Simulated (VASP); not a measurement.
# YBPd3 (Pm-3m) in VASP: single point with PBEsol

Aim: the single point of YBPd3 with PBEsol.

All numbers are computed with VASP 6.6.1; they aren't measurements. Logs are shortened: lines on timing, memory, paths and dates and some standing lists are left out, and cuts for length are marked.

### Step 1. The cell of the first run

It takes space group Pm-3m (No. 221, cubic). The conventional cell has a = 4.325 Å, b = 4.325 Å, c = 4.325 Å, α = 90.00°, β = 90.00°, γ = 90.00°. Y (site symmetry m-3m) has 12 Pd at 3.06 Å and 8 B at 3.75 Å within 4.0 Å. B (site symmetry m-3m) has 6 Pd at 2.16 Å within 2.9 Å. Pd (site symmetry 4/mmm) has 2 B at 2.16 Å within 2.9 Å.

### Step 2. Single point, PBEsol

The input, INCAR:

```
SYSTEM = YBPd3
  PREC = Accurate
  ENCUT = 520
  EDIFF = 1E-6
  ISMEAR = -1
  SIGMA = 0.05
  LREAL = .False.
  LASPH = .True.
  NELM = 80
  ALGO = Normal
  ISIF = 2
  LWAVE = .False.
  LCHARG = .False.
  GGA = PS
  NBANDS = 30
```

The input, KPOINTS:

```
Automatic mesh
0
Gamma
  5 5 5
  0 0 0
```

The input, POSCAR:

```
YBPd3
1.0
    4.3250360000      0.0000000000      0.0000000000
    0.0000000000      4.3250360000      0.0000000000
    0.0000000000      0.0000000000      4.3250360000
Y B Pd
1 1 3
Direct
    0.0000000000      0.0000000000      0.0000000000
    0.5000000000      0.5000000000      0.5000000000
    0.0000000000      0.5000000000      0.5000000000
    0.5000000000      0.5000000000      0.0000000000
    0.5000000000      0.0000000000      0.5000000000
```

Potentials or basis: VASP PAW PBE potentials, release 64 (Y_sv, B, Pd).

On the command line:

```
$ cat potpaw_PBE.64/Y_sv/POTCAR potpaw_PBE.64/B/POTCAR potpaw_PBE.64/Pd/POTCAR > POTCAR
$ mpirun -np 1 vasp_std > vasp.out
```

OUTCAR:

```text
SYSTEM = YBPd3
   PREC = Accurate
   ENCUT = 520
   EDIFF = 1E-6
   ISMEAR = -1
   LREAL = .False.
   LASPH = .True.
   NELM = 80
   ISIF = 2
   GGA = PS

 ion  position               nearest neighbor table
   1  0.000  0.000  0.000-   3 3.06   4 3.06   5 3.06   3 3.06   5 3.06   3 3.06   4 3.06   3 3.06
                             4 3.06   5 3.06   5 3.06   4 3.06
   2  0.500  0.500  0.500-   3 2.16   4 2.16   5 2.16   4 2.16   5 2.16   3 2.16
   3  0.000  0.500  0.500-   2 2.16   2 2.16   4 3.06   5 3.06   1 3.06   4 3.06   1 3.06   5 3.06
                             1 3.06   1 3.06   4 3.06   5 3.06   4 3.06   5 3.06
   4  0.500  0.500  0.000-   2 2.16   2 2.16   3 3.06   5 3.06   1 3.06   3 3.06   5 3.06   1 3.06
                             5 3.06   5 3.06   1 3.06   3 3.06   3 3.06   1 3.06
   5  0.500  0.000  0.500-   2 2.16   2 2.16   3 3.06   4 3.06   1 3.06   4 3.06   1 3.06   3 3.06
                             4 3.06   4 3.06   1 3.06   3 3.06   1 3.06   3 3.06

  LATTYP: Found a simple cubic cell.
 ALAT       =     4.3250360000

  Lattice vectors:

 A1 = (   4.3250360000,   0.0000000000,   0.0000000000)
 A2 = (   0.0000000000,   4.3250360000,   0.0000000000)
 A3 = (   0.0000000000,   0.0000000000,   4.3250360000)

Analysis of symmetry for initial positions (statically):
=====================================================================
 Subroutine PRICEL returns:
 Original cell was already a primitive cell.

 Routine SETGRP: Setting up the symmetry group for a
 simple cubic supercell.

 Subroutine GETGRP returns: Found 48 space group operations
 (whereof 48 operations were pure point group operations)
 out of a pool of 48 trial point group operations.

The static configuration has the point symmetry O_h .

Analysis of symmetry for dynamics (positions and initial velocities):
=====================================================================
 Subroutine PRICEL returns:
 Original cell was already a primitive cell.

 Routine SETGRP: Setting up the symmetry group for a
 simple cubic supercell.

 Subroutine GETGRP returns: Found 48 space group operations
 (whereof 48 operations were pure point group operations)
 out of a pool of 48 trial point group operations.

The dynamic configuration has the point symmetry O_h .

 Subroutine INISYM returns: Found 48 space group operations
 (whereof 48 operations are pure point group operations),
 and found     1 'primitive' translations

----------------------------------------------------------------------------------------

                                     Primitive cell

  volume of cell :      80.9038

  direct lattice vectors                    reciprocal lattice vectors
     4.325036000  0.000000000  0.000000000     0.231211948  0.000000000  0.000000000
     0.000000000  4.325036000  0.000000000     0.000000000  0.231211948  0.000000000
     0.000000000  0.000000000  4.325036000     0.000000000  0.000000000  0.231211948

  length of vectors
     4.325036000  4.325036000  4.325036000     0.231211948  0.231211948  0.231211948

  position of ions in fractional coordinates (direct lattice)
     0.000000000  0.000000000  0.000000000
     0.500000000  0.500000000  0.500000000
     0.000000000  0.500000000  0.500000000
     0.500000000  0.500000000  0.000000000
     0.500000000  0.000000000  0.500000000

  ion indices of the primitive-cell ions
   primitive index   ion index
                 1           1
                 2           2
                 3           3
                 4           4
                 5           5

----------------------------------------------------------------------------------------

 KPOINTS: Automatic mesh

Automatic generation of k-mesh.
 Grid dimensions read from file:
 generate k-points for:    5    5    5

 Generating k-lattice:

  Cartesian coordinates                     Fractional coordinates (reciprocal lattice)
     0.046242390  0.000000000  0.000000000     0.200000000  0.000000000  0.000000000
     0.000000000  0.046242390  0.000000000     0.000000000  0.200000000  0.000000000
     0.000000000  0.000000000  0.046242390     0.000000000  0.000000000  0.200000000

  Length of vectors
     0.046242390  0.046242390  0.046242390

  Shift w.r.t. Gamma in fractional coordinates (k-lattice)
     0.000000000  0.000000000  0.000000000

 Subroutine IBZKPT returns following result:
 ===========================================

 Found     10 irreducible k-points:

 Following reciprocal coordinates:
            Coordinates               Weight
  0.000000  0.000000  0.000000      1.000000
  0.200000  0.000000  0.000000      6.000000
  0.400000  0.000000  0.000000      6.000000
  0.200000  0.200000  0.000000     12.000000
  0.400000  0.200000  0.000000     24.000000
  0.400000  0.400000  0.000000     12.000000
  0.200000  0.200000  0.200000      8.000000
  0.400000  0.200000  0.200000     24.000000
  0.400000  0.400000  0.200000     24.000000
  0.400000  0.400000  0.400000      8.000000
   k-points           NKPTS =     10   k-points in BZ     NKDIM =     10   number of bands    NBANDS=     30
   number of dos      NEDOS =    301   number of ions     NIONS =      5
   total plane-waves  NPLWV =  32768
   dimension x,y,z NGX =    32 NGY =   32 NGZ =   32
   dimension x,y,z NGXF=    64 NGYF=   64 NGZF=   64
   ions per type =               1   1   3
   NGX,Y,Z   is equivalent  to a cutoff of  12.30, 12.30, 12.30 a.u.
   NGXF,Y,Z  is equivalent  to a cutoff of  24.60, 24.60, 24.60 a.u.
 SYSTEM =  YBPd3
   PREC   = accura    normal or accurate (medium, high low for compatibility)
   ISTART =      0    job   : 0-new  1-cont  2-samecut
   ICHARG =      2    charge: 1-file 2-atom 10-const
   ISPIN  =      1    spin polarized calculation?
   LNONCOLLINEAR =      F non collinear calculations
   LSORBIT =      F    spin-orbit coupling
   LASPH  =      T    aspherical Exc in radial PAW
   ENCUT  =  520.0 eV  38.22 Ry    6.18 a.u.   8.04  8.04  8.04*2*pi/ulx,y,z
   NELM   =     80;   NELMIN=  2; NELMDL= -5     # of ELM steps
   EDIFF  = 0.1E-05   stopping-criterion for ELM
   LREAL  =      F    real-space projection
   EDIFFG = 0.1E-04   stopping-criterion for IOM
   NSW    =      0    number of steps for IOM
   IBRION =     -1    ionic relax: 0-MD 1-quasi-New 2-CG
   NFREE  =      0    steps in history (QN), initial steepest desc. (CG)
   ISIF   =      2    stress and relaxation
   ISYM   =      2    0-nonsym 1-usesym 2-fastsym
   POTIM  = 0.5000    time-step for ionic-motion
   TEBEG  =    0.0;   TEEND  =   0.0 temperature during run
   PSTRESS=    0.0 pullay stress
   NELECT =      44.0000    total number of electrons
   NUPDOWN=      -1.0000    fix difference up-down
   EMIN   =  10.00;   EMAX   =-10.00  energy-range for DOS
   EFERMI =   0.00;   METHOD = LEGACY
   ISMEAR =    -1;   SIGMA  =   0.05  broadening in eV -4-tet -1-fermi 0-gaus
   EFERMI_NEDOS =   21; number of points for ismear=-14 and -15
   IALGO  =     38    algorithm
   IMIX   =      4    mixing-type and parameters
     AMIX     =   0.40;   BMIX     =  1.00
     AMIX_MAG =   1.60;   BMIX_MAG =  1.00
  volume/ion in A,a.u.               =      16.18       109.19
  Fermi-wavevector in a.u.,A,eV,Ry     =   1.336296  2.525233 24.295746  1.785687
  Thomas-Fermi vector in A             =   2.464934
   LORBIT       =      0    0 simple, 1 ext, 2 COOP (PROOUT), +10 PAW based schemes
   GGA     = PS    functional components
   LHFCALC =     F    Hartree Fock is set to
   AEXX    =    0.0000 exact exchange contribution
   IVDW    =     0    specifies the selected vdW correction
   LEPSILON=     F    determine dielectric tensor
   LRPA    =     F    only Hartree local field effects (RPA)
 non-spin polarized calculation
  energy-cutoff  :      520.00
  volume of cell :       80.90
 maximum number of plane-waves:      2188
   NGX = 17   NGY = 17   NGZ = 17

 number of electron      43.9999990 magnetization

 Free energy of the ion-electron system (eV)
  ---------------------------------------------------
  ext. energy  EPLUGINS =         0.00000000
  ---------------------------------------------------
  free energy    TOTEN  =       -34.85852546 eV

  energy without entropy =      -34.83210883  energy(sigma->0) =      -34.84531715

 E-fermi :   7.6703     XC(G=0): -12.0334

 val. band max:        7.6402496787   @ k =   0.4000   0.2000   0.2000
 cond. band min:       7.6717093728   @ k =   0.4000   0.4000   0.4000
 fundamental gap:      0.0314596941
 Fermi energy:         7.6703416911

 k-point     1 :       0.0000    0.0000    0.0000
  band No.  band energies     occupation
      1     -35.4068      2.00000
      2     -15.3850      2.00000
      3     -15.3850      2.00000
      4     -15.3850      2.00000
      5      -2.4458      2.00000
      6       1.8295      2.00000
[... 22 lines left out ...]
     29      13.0518      0.00000
     30      13.8548      0.00000

 k-point     2 :       0.2000    0.0000    0.0000
  band No.  band energies     occupation
      1     -35.4059      2.00000
      2     -15.4077      2.00000
      3     -15.3864      2.00000
      4     -15.3864      2.00000
      5      -2.1835      2.00000
      6       2.1194      2.00000
[... 22 lines left out ...]
     29      13.0502      0.00000
     30      13.4704      0.00000

 k-point     3 :       0.4000    0.0000    0.0000
  band No.  band energies     occupation
      1     -35.4045      2.00000
      2     -15.4440      2.00000
      3     -15.3886      2.00000
      4     -15.3886      2.00000
      5      -1.6248      2.00000
      6       2.2604      2.00000
[... 22 lines left out ...]
     29      12.7079      0.00000
     30      12.8195      0.00000

 k-point     4 :       0.2000    0.2000    0.0000
  band No.  band energies     occupation
      1     -35.4051      2.00000
      2     -15.4107      2.00000
      3     -15.4032      2.00000
      4     -15.3876      2.00000
      5      -1.9267      2.00000
      6       2.3959      2.00000
[... 154 lines left out ...]
     29      12.8130      0.00000
     30      13.2504      0.00000

 k-point     9 :       0.4000    0.4000    0.2000
  band No.  band energies     occupation
      1     -35.4025      2.00000
      2     -15.4313      2.00000
      3     -15.4281      2.00000
      4     -15.4032      2.00000
      5      -0.5352      2.00000
      6       1.5601      2.00000
[... 22 lines left out ...]
     29      12.0678      0.00000
     30      13.6368      0.00000

 k-point    10 :       0.4000    0.4000    0.4000
  band No.  band energies     occupation
      1     -35.4019      2.00000
      2     -15.4256      2.00000
      3     -15.4215      2.00000
      4     -15.4215      2.00000
      5       0.1019      2.00000
      6       1.2466      2.00000
[... 22 lines left out ...]
     29      12.9919      0.00000
     30      12.9919      0.00000

------------------------ aborting loop because EDIFF is reached ----------------------------------------

  FORCE on cell =-STRESS in cart. coord.  units (eV):
  Direction    XX          YY          ZZ          XY          YZ          ZX
  --------------------------------------------------------------------------------------
  -------------------------------------------------------------------------------------
  Total       -3.3802836     -3.3802836     -3.3802836      0.0000000      0.0000000     -0.0000000
  in kB      -66.9413607    -66.9413607    -66.9413607      0.0000000      0.0000000     -0.0000000
  external PRESSURE =     -66.9413607 kB  Pullay stress =       0.0000000 kB

 VOLUME and BASIS-vectors are now :
 -----------------------------------------------------------------------------
  energy-cutoff  :      520.00
  volume of cell :       80.90
      direct lattice vectors                 reciprocal lattice vectors
     4.325036000  0.000000000  0.000000000     0.231211948  0.000000000  0.000000000
     0.000000000  4.325036000  0.000000000     0.000000000  0.231211948  0.000000000
     0.000000000  0.000000000  4.325036000     0.000000000  0.000000000  0.231211948

 POSITION                                       TOTAL-FORCE (eV/Angst)
 -----------------------------------------------------------------------------------
      0.00000      0.00000      0.00000         0.000000      0.000000      0.000000
      2.16252      2.16252      2.16252         0.000000      0.000000      0.000000
      0.00000      2.16252      2.16252         0.000000      0.000000      0.000000
      2.16252      2.16252      0.00000         0.000000      0.000000      0.000000
      2.16252      0.00000      2.16252         0.000000      0.000000      0.000000
 -----------------------------------------------------------------------------------
    total drift:                                0.000000     -0.000000     -0.000000

  FREE ENERGIE OF THE ION-ELECTRON SYSTEM (eV)
  ---------------------------------------------------
  free  energy   TOTEN  =       -34.8585254627 eV

  energy  without entropy=      -34.8321088324  energy(sigma->0) =      -34.84531715
```

Wall time 49 s (1 thread of Intel Xeon 8259CL, shared host); peak memory 0.2 GiB.

Results:

```
Free energy            : -34.8585 eV
Pressure               : -6.7 GPa
Band gap on the k mesh : zero (bands 22 and 23 overlap by 1.73 eV)
```

Caveat: the cell stands under tension; the PAW data sets were made with another functional, which shifts forces and pressure a little.
